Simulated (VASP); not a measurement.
# YMg14CuO16 (P4/mmm) in VASP: electric field gradients with r2SCAN

Aim: the electric field gradients of YMg14CuO16 with r2SCAN.

All numbers are computed with VASP 6.6.1; they aren't measurements. Logs are shortened: lines on timing, memory, paths and dates and some standing lists are left out, and cuts for length are marked.

## (1) The cell of the first run

The structure is tetragonal, space group P4/mmm (No. 123). The conventional cell has a = 8.697 Å, b = 8.697 Å, c = 4.323 Å, α = 90.00°, β = 90.00°, γ = 90.00°. Y (site symmetry 4/mmm) has 6 O at 2.16 to 2.24 Å within 2.9 Å. Mg (site symmetry mmm) has 6 O at 2.04 to 2.16 Å within 2.7 Å. Within 2.7 Å of Mg (site symmetry m2m) lie 6 O at 2.04 to 2.30 Å. Within 2.8 Å of Mg (site symmetry m2m) lie 6 O at 2.12 to 2.23 Å. Within 2.8 Å of Mg (site symmetry m2m) lie 6 O at 2.09 to 2.28 Å. Within 3.1 Å of Cu (site symmetry 4/mmm) lie 6 O at 2.16 to 2.31 Å and 12 Mg at 2.93 to 3.03 Å. Within 2.8 Å of O (site symmetry m2m) lie 5 Mg at 2.11 to 2.28 Å and 1 Y at 2.24 Å. O (site symmetry m2m) has 5 Mg at 2.04 to 2.17 Å and 1 Cu at 2.31 Å within 2.7 Å.

## (2) Electric field gradients, r2SCAN

Input file POSCAR:

```
YMg14CuO16
1.0
    8.6966930000      0.0000000000      0.0000000000
    0.0000000000      8.6966930000      0.0000000000
    0.0000000000      0.0000000000      4.3227570000
Y Mg Cu O
1 14 1 16
Direct
    0.0000000000      0.0000000000      0.0000000000
    0.5000000000      0.0000000000      0.0000000000
    0.0000000000      0.5000000000      0.0000000000
    0.2649030000      0.0000000000      0.5000000000
    0.7350970000      0.0000000000      0.5000000000
    0.2563310000      0.5000000000      0.5000000000
    0.7436690000      0.5000000000      0.5000000000
    0.0000000000      0.2649030000      0.5000000000
    0.5000000000      0.2563310000      0.5000000000
    0.0000000000      0.7350970000      0.5000000000
    0.5000000000      0.7436690000      0.5000000000
    0.2616630000      0.2616630000      0.0000000000
    0.7383370000      0.2616630000      0.0000000000
    0.2616630000      0.7383370000      0.0000000000
    0.7383370000      0.7383370000      0.0000000000
    0.5000000000      0.5000000000      0.0000000000
    0.0000000000      0.2573250000      0.0000000000
    0.5000000000      0.2340050000      0.0000000000
    0.0000000000      0.7426750000      0.0000000000
    0.5000000000      0.7659950000      0.0000000000
    0.2489470000      0.2489470000      0.5000000000
    0.7510530000      0.2489470000      0.5000000000
    0.2489470000      0.7510530000      0.5000000000
    0.7510530000      0.7510530000      0.5000000000
    0.0000000000      0.0000000000      0.5000000000
    0.5000000000      0.0000000000      0.5000000000
    0.0000000000      0.5000000000      0.5000000000
    0.5000000000      0.5000000000      0.5000000000
    0.2573250000      0.0000000000      0.0000000000
    0.7426750000      0.0000000000      0.0000000000
    0.2340050000      0.5000000000      0.0000000000
    0.7659950000      0.5000000000      0.0000000000
```

Input file INCAR.step1:

```
PREC = Accurate ; ENCUT = 520
ISMEAR = -1 ; SIGMA = 0.02
LREAL = Auto ; LASPH = T
NELM = 100 ; NBANDS = 95
GGA = PE ; ALGO = Normal
EDIFF = 1E-4 ; LWAVE = T
LCHARG = F
```

Input file INCAR.step2:

```
PREC = Accurate ; ENCUT = 520
EDIFF = 1E-8 ; ISMEAR = -1
SIGMA = 0.02 ; LREAL = Auto
LASPH = T ; NELM = 100
ALGO = Normal ; ISIF = 2
LWAVE = F ; LCHARG = F
METAGGA = R2SCAN ; LMIXTAU = T
LEFG = T ; NBANDS = 95
ISTART = 1
```

Input file KPOINTS:

```
regular mesh
0
Gamma
  3 3 5
```

Potentials or basis: VASP PAW PBE potentials, release 64 (Y_sv, Mg, Cu, O).

On the command line:

```sh
> cat potpaw_PBE.64/Y_sv/POTCAR potpaw_PBE.64/Mg/POTCAR potpaw_PBE.64/Cu/POTCAR potpaw_PBE.64/O/POTCAR > POTCAR
> cp INCAR.step1 INCAR
> mpirun -np 1 vasp_std > vasp.out
> cp INCAR.step2 INCAR
> mpirun -np 1 vasp_std > vasp.out
```

OUTCAR:

```text
PREC = Accurate
   ENCUT = 520
   EDIFF = 1E-8
   ISMEAR = -1
   LREAL = Auto
   LASPH = T
   NELM = 100
   ISIF = 2
   METAGGA = R2SCAN
   ISTART = 1

 ion  position               nearest neighbor table
   1  0.000  0.000  0.000-  25 2.16  25 2.16  17 2.24  29 2.24  30 2.24  19 2.24   8 3.16  10 3.16
                             4 3.16   4 3.16   5 3.16   8 3.16  10 3.16   5 3.16  14 3.22  15 3.22
   2  0.500  0.000  0.000-  18 2.04  20 2.04  29 2.11  30 2.11  26 2.16  26 2.16   4 2.98   4 2.98
                             5 2.98   5 2.98  12 3.08  13 3.08  14 3.08  15 3.08   9 3.11   9 3.11
   3  0.000  0.500  0.000-  31 2.04  32 2.04  17 2.11  19 2.11  27 2.16  27 2.16   8 2.98   8 2.98
                            10 2.98  10 2.98  12 3.08  13 3.08  14 3.08  15 3.08   7 3.11   7 3.11
   4  0.265  0.000  0.500-  26 2.04  29 2.16  29 2.16  23 2.17  21 2.17  25 2.30   2 2.98   2 2.98
                            11 3.02   9 3.02  14 3.14  12 3.14  14 3.14  12 3.14   1 3.16   1 3.16
   5  0.735  0.000  0.500-  26 2.04  30 2.16  30 2.16  24 2.17  22 2.17  25 2.30   2 2.98   2 2.98
                            11 3.02   9 3.02  15 3.14  13 3.14  15 3.14  13 3.14   1 3.16   1 3.16
   6  0.256  0.500  0.500-  28 2.12  31 2.17  31 2.17  23 2.18  21 2.18  27 2.23  12 2.99  12 2.99
                            14 2.99  14 2.99   9 3.00  11 3.00  10 3.02   8 3.02  16 3.03  16 3.03
   7  0.744  0.500  0.500-  28 2.12  32 2.17  32 2.17  24 2.18  22 2.18  27 2.23  13 2.99  13 2.99
                            15 2.99  15 2.99   9 3.00  11 3.00  10 3.02   8 3.02  16 3.03  16 3.03
   8  0.000  0.265  0.500-  27 2.04  17 2.16  17 2.16  21 2.17  22 2.17  25 2.30   3 2.98   3 2.98
                             7 3.02   6 3.02  13 3.14  12 3.14  13 3.14  12 3.14   1 3.16   1 3.16
   9  0.500  0.256  0.500-  28 2.12  18 2.17  18 2.17  21 2.18  22 2.18  26 2.23  12 2.99  12 2.99
[... 17 lines left out ...]
  19  0.000  0.743  0.000-   3 2.11  10 2.16  10 2.16   1 2.24  15 2.28  14 2.28
  20  0.500  0.766  0.000-   2 2.04  14 2.09  15 2.09  11 2.17  11 2.17  16 2.31
  21  0.249  0.249  0.500-  12 2.17  12 2.17   4 2.17   8 2.17   6 2.18   9 2.18
  22  0.751  0.249  0.500-  13 2.17  13 2.17   5 2.17   8 2.17   7 2.18   9 2.18
[... 8 lines left out ...]
  31  0.234  0.500  0.000-   3 2.04  12 2.09  14 2.09   6 2.17   6 2.17  16 2.31
  32  0.766  0.500  0.000-   3 2.04  13 2.09  15 2.09   7 2.17   7 2.17  16 2.31

  LATTYP: Found a simple tetragonal cell.
 ALAT       =     8.6966930000
 C/A-ratio  =     0.4970575597

  Lattice vectors:

 A1 = (   8.6966930000,   0.0000000000,   0.0000000000)
 A2 = (   0.0000000000,   8.6966930000,   0.0000000000)
 A3 = (   0.0000000000,   0.0000000000,   4.3227570000)

Analysis of symmetry for initial positions (statically):
=====================================================================
 Subroutine PRICEL returns:
 Original cell was already a primitive cell.

 Routine SETGRP: Setting up the symmetry group for a
 simple tetragonal supercell.

 Subroutine GETGRP returns: Found 16 space group operations
 (whereof 16 operations were pure point group operations)
 out of a pool of 16 trial point group operations.

The static configuration has the point symmetry D_4h.

Analysis of symmetry for dynamics (positions and initial velocities):
=====================================================================
 Subroutine PRICEL returns:
 Original cell was already a primitive cell.

 Routine SETGRP: Setting up the symmetry group for a
 simple tetragonal supercell.

 Subroutine GETGRP returns: Found 16 space group operations
 (whereof 16 operations were pure point group operations)
 out of a pool of 16 trial point group operations.

The dynamic configuration has the point symmetry D_4h.

 Subroutine INISYM returns: Found 16 space group operations
 (whereof 16 operations are pure point group operations),
 and found     1 'primitive' translations

----------------------------------------------------------------------------------------

                                     Primitive cell

  volume of cell :     326.9408

  direct lattice vectors                    reciprocal lattice vectors
     8.696693000  0.000000000  0.000000000     0.114986237  0.000000000  0.000000000
     0.000000000  8.696693000  0.000000000     0.000000000  0.114986237  0.000000000
     0.000000000  0.000000000  4.322757000     0.000000000  0.000000000  0.231333846

  length of vectors
     8.696693000  8.696693000  4.322757000     0.114986237  0.114986237  0.231333846

  position of ions in fractional coordinates (direct lattice)
     0.000000000  0.000000000  0.000000000
     0.500000000  0.000000000  0.000000000
[... 140 lines left out ...]
     AMIX     =   0.40;   BMIX     =  1.00
     AMIX_MAG =   1.60;   BMIX_MAG =  1.00
  volume/ion in A,a.u.               =      10.22        68.95
  Fermi-wavevector in a.u.,A,eV,Ry     =   1.251323  2.364658 21.304127  1.565809
  Thomas-Fermi vector in A             =   2.385276
   LORBIT       =      0    0 simple, 1 ext, 2 COOP (PROOUT), +10 PAW based schemes
   METAGGA = R2SCAN    functional components
   LHFCALC =     F    Hartree Fock is set to
   AEXX    =    0.0000 exact exchange contribution
   IVDW    =     0    specifies the selected vdW correction
   LEPSILON=     F    determine dielectric tensor
   LRPA    =     F    only Hartree local field effects (RPA)
 non-spin polarized calculation
  energy-cutoff  :      520.00
  volume of cell :      326.94
 maximum number of plane-waves:      8832
 NGX is ok and might be reduce to    70
   NGX = 33   NGY = 33   NGZ = 17

 number of electron     145.9999890 magnetization

 Free energy of the ion-electron system (eV)
  ---------------------------------------------------
  ext. energy  EPLUGINS =         0.00000000
  ---------------------------------------------------
  free energy    TOTEN  =      -276.19918639 eV

  energy without entropy =     -276.19918639  energy(sigma->0) =     -276.19918639

 E-fermi :   6.7342     XC(G=0): -11.4018

 val. band max:        6.3563790189   @ k =   0.3333   0.0000   0.4000
 cond. band min:       7.0567111271   @ k =   0.0000   0.0000   0.0000
 fundamental gap:      0.7003321082
 Fermi energy:         6.7341538990

 k-point     1 :       0.0000    0.0000    0.0000
  band No.  band energies     occupation
      1     -38.1514      2.00000
      2     -18.2103      2.00000
      3     -18.2103      2.00000
      4     -17.9009      2.00000
      5     -15.5462      2.00000
      6     -15.2429      2.00000
[... 781 lines left out ...]
     84      11.4761      0.00000
     85      11.8046      0.00000
 [bands above 85 left out]

------------------------ aborting loop because EDIFF is reached ----------------------------------------

  FORCE on cell =-STRESS in cart. coord.  units (eV):
  Direction    XX          YY          ZZ          XY          YZ          ZX
  --------------------------------------------------------------------------------------
  -------------------------------------------------------------------------------------
  Total      -13.4743775    -13.4743775    -13.7363174      0.0000000     -0.0000000      0.0000000
  in kB      -66.0313521    -66.0313521    -67.3149918      0.0000000     -0.0000000      0.0000000
  external PRESSURE =     -66.4592320 kB  Pullay stress =       0.0000000 kB

 VOLUME and BASIS-vectors are now :
 -----------------------------------------------------------------------------
  energy-cutoff  :      520.00
  volume of cell :      326.94
      direct lattice vectors                 reciprocal lattice vectors
     8.696693000  0.000000000  0.000000000     0.114986237  0.000000000  0.000000000
     0.000000000  8.696693000  0.000000000     0.000000000  0.114986237  0.000000000
     0.000000000  0.000000000  4.322757000     0.000000000  0.000000000  0.231333846

 POSITION                                       TOTAL-FORCE (eV/Angst)
 -----------------------------------------------------------------------------------
      0.00000      0.00000      0.00000        -0.000000     -0.000000      0.000000
      4.34835      0.00000      0.00000        -0.000000     -0.000000      0.000000
      0.00000      4.34835      0.00000        -0.000000     -0.000000      0.000000
      2.30378      0.00000      2.16138         0.119322     -0.000000      0.000000
      6.39291      0.00000      2.16138        -0.119322     -0.000000      0.000000
      2.22923      4.34835      2.16138        -0.024992     -0.000000      0.000000
[... 24 lines left out ...]
      2.03507      4.34835      0.00000         0.023133     -0.000000     -0.000000
      6.66162      4.34835      0.00000        -0.023133     -0.000000      0.000000
 -----------------------------------------------------------------------------------
    total drift:                                0.000000      0.000000      0.000000

  FREE ENERGIE OF THE ION-ELECTRON SYSTEM (eV)
  ---------------------------------------------------
  free  energy   TOTEN  =      -276.1991863937 eV

  energy  without entropy=     -276.1991863904  energy(sigma->0) =     -276.19918639

 Electric field gradients (V/A^2)
---------------------------------------------------------------------
 ion       V_xx      V_yy      V_zz      V_xy      V_xz      V_yz
---------------------------------------------------------------------
   1      24.492    24.492   -48.985     0.000     0.000     0.000
   2       4.076   -13.313     9.237    -0.000    -0.000    -0.000
   3     -13.313     4.076     9.237    -0.000     0.000    -0.000
   4      -1.447     0.658     0.789     0.000    -0.000    -0.000
   5      -1.447     0.658     0.789     0.000    -0.000    -0.000
   6      -0.831     2.038    -1.208     0.000    -0.000    -0.000
[... 24 lines left out ...]
  31      -4.231    -0.015     4.246     0.000     0.000     0.000
  32      -4.231    -0.015     4.246    -0.000     0.000     0.000
---------------------------------------------------------------------

 Electric field gradients after diagonalization (V/A^2)
 (convention: |V_zz| > |V_xx| > |V_yy|)
----------------------------------------------------------------------
 ion       V_xx      V_yy      V_zz     asymmetry (V_yy - V_xx)/ V_zz
----------------------------------------------------------------------
   1      24.492    24.492   -48.985       0.000
   2       9.237     4.076   -13.313       0.388
   3       9.237     4.076   -13.313       0.388
   4       0.789     0.658    -1.447       0.091
   5       0.789     0.658    -1.447       0.091
   6      -1.208    -0.831     2.038       0.185
[... 24 lines left out ...]
  31      -4.231    -0.015     4.246       0.993
  32      -4.231    -0.015     4.246       0.993
----------------------------------------------------------------------

           NMR quadrupolar parameters

 Cq : quadrupolar parameter    Cq=e*Q*V_zz/h
 eta: asymmetry parameters     (V_yy - V_xx)/ V_zz
 Q  : nuclear electric quadrupole moment in mb (millibarn)
----------------------------------------------------------------------
 ion       Cq(MHz)       eta       Q (mb)
----------------------------------------------------------------------
   1      -0.118       0.000       1.000
   2      -0.032       0.388       1.000
   3      -0.032       0.388       1.000
   4      -0.003       0.091       1.000
   5      -0.003       0.091       1.000
   6       0.005       0.185       1.000
[... 24 lines left out ...]
  31       0.010       0.993       1.000
  32       0.010       0.993       1.000
----------------------------------------------------------------------
```

Wall time 21 min (1 thread of Intel Xeon Platinum 8488C (Sapphire Rapids), shared host); peak memory 0.54 GiB.

What came out:

```yaml
Free_energy: -276.1992 eV
Pressure: -6.6 GPa
Largest_force: 0.119 eV/Å
Band_gap_on_the_k_mesh: 0.70 eV (least direct gap 1.35 eV)
Largest_electric_field_gradient_by_atom: Y -49.0; Mg -13.3, -1.4, +2.0, -4.0 (each value once); Cu -31.3; O -26.1, +4.2, +3.2, -52.6, -7.0, +27.1 (each value once) V/Å²
```

Forces on the atoms (eV/Å):
```
Y    0.000  0.000  0.000
Mg   0.000  0.000  0.000
Mg   0.000  0.000  0.000
Mg   0.119  0.000  0.000
Mg  -0.119  0.000  0.000
Mg  -0.025  0.000  0.000
Mg   0.025  0.000  0.000
Mg   0.000  0.119  0.000
Mg   0.000 -0.025  0.000
Mg   0.000 -0.119  0.000
Mg   0.000  0.025  0.000
Mg   0.042  0.042  0.000
Mg  -0.042  0.042  0.000
Mg   0.042 -0.042  0.000
Mg  -0.042 -0.042  0.000
Cu   0.000  0.000  0.000
O    0.000 -0.068  0.000
O    0.000  0.023  0.000
O    0.000  0.068  0.000
O    0.000 -0.023  0.000
O    0.056  0.056  0.000
O   -0.056  0.056  0.000
O    0.056 -0.056  0.000
O   -0.056 -0.056  0.000
O    0.000  0.000  0.000
O    0.000  0.000  0.000
O    0.000  0.000  0.000
O    0.000  0.000  0.000
O   -0.068  0.000  0.000
O    0.068  0.000  0.000
O    0.023  0.000  0.000
O   -0.023  0.000  0.000
```

Electric field gradients, principal values (V/Å²):
```
 atom    least   middle  greatest (by size)
  1 Y   24.492   24.492             -48.985
 2 Mg    4.076    9.237             -13.313
 3 Mg    4.076    9.237             -13.313
 4 Mg    0.658    0.789              -1.447
 5 Mg    0.658    0.789              -1.447
 6 Mg   -0.831   -1.208               2.038
 7 Mg   -0.831   -1.208               2.038
 8 Mg    0.658    0.789              -1.447
 9 Mg   -0.831   -1.208               2.038
10 Mg    0.658    0.789              -1.447
11 Mg   -0.831   -1.208               2.038
12 Mg    0.399    3.562              -3.961
13 Mg    0.399    3.562              -3.961
14 Mg    0.399    3.562              -3.961
15 Mg    0.399    3.562              -3.961
16 Cu   15.637   15.637             -31.274
 17 O   11.805   14.293             -26.098
 18 O   -0.015   -4.231               4.246
 19 O   11.805   14.293             -26.098
 20 O   -0.015   -4.231               4.246
 21 O   -1.499   -1.697               3.196
 22 O   -1.499   -1.697               3.196
 23 O   -1.499   -1.697               3.196
 24 O   -1.499   -1.697               3.196
 25 O   26.277   26.277             -52.555
 26 O    2.302    4.733              -7.036
 27 O    2.302    4.733              -7.036
 28 O  -13.557  -13.557              27.113
 29 O   11.805   14.293             -26.098
 30 O   11.805   14.293             -26.098
 31 O   -0.015   -4.231               4.246
 32 O   -0.015   -4.231               4.246
```

Caveat: the cell stands under tension; semilocal functionals underestimate gaps, and a narrow one can read as zero; without QUAD_EFG the Cq values of the log hold for a quadrupole moment of 1 mb, not for the nuclei; the PAW data sets were made with another functional, which shifts forces and pressure a little. A k mesh can miss the band edges.
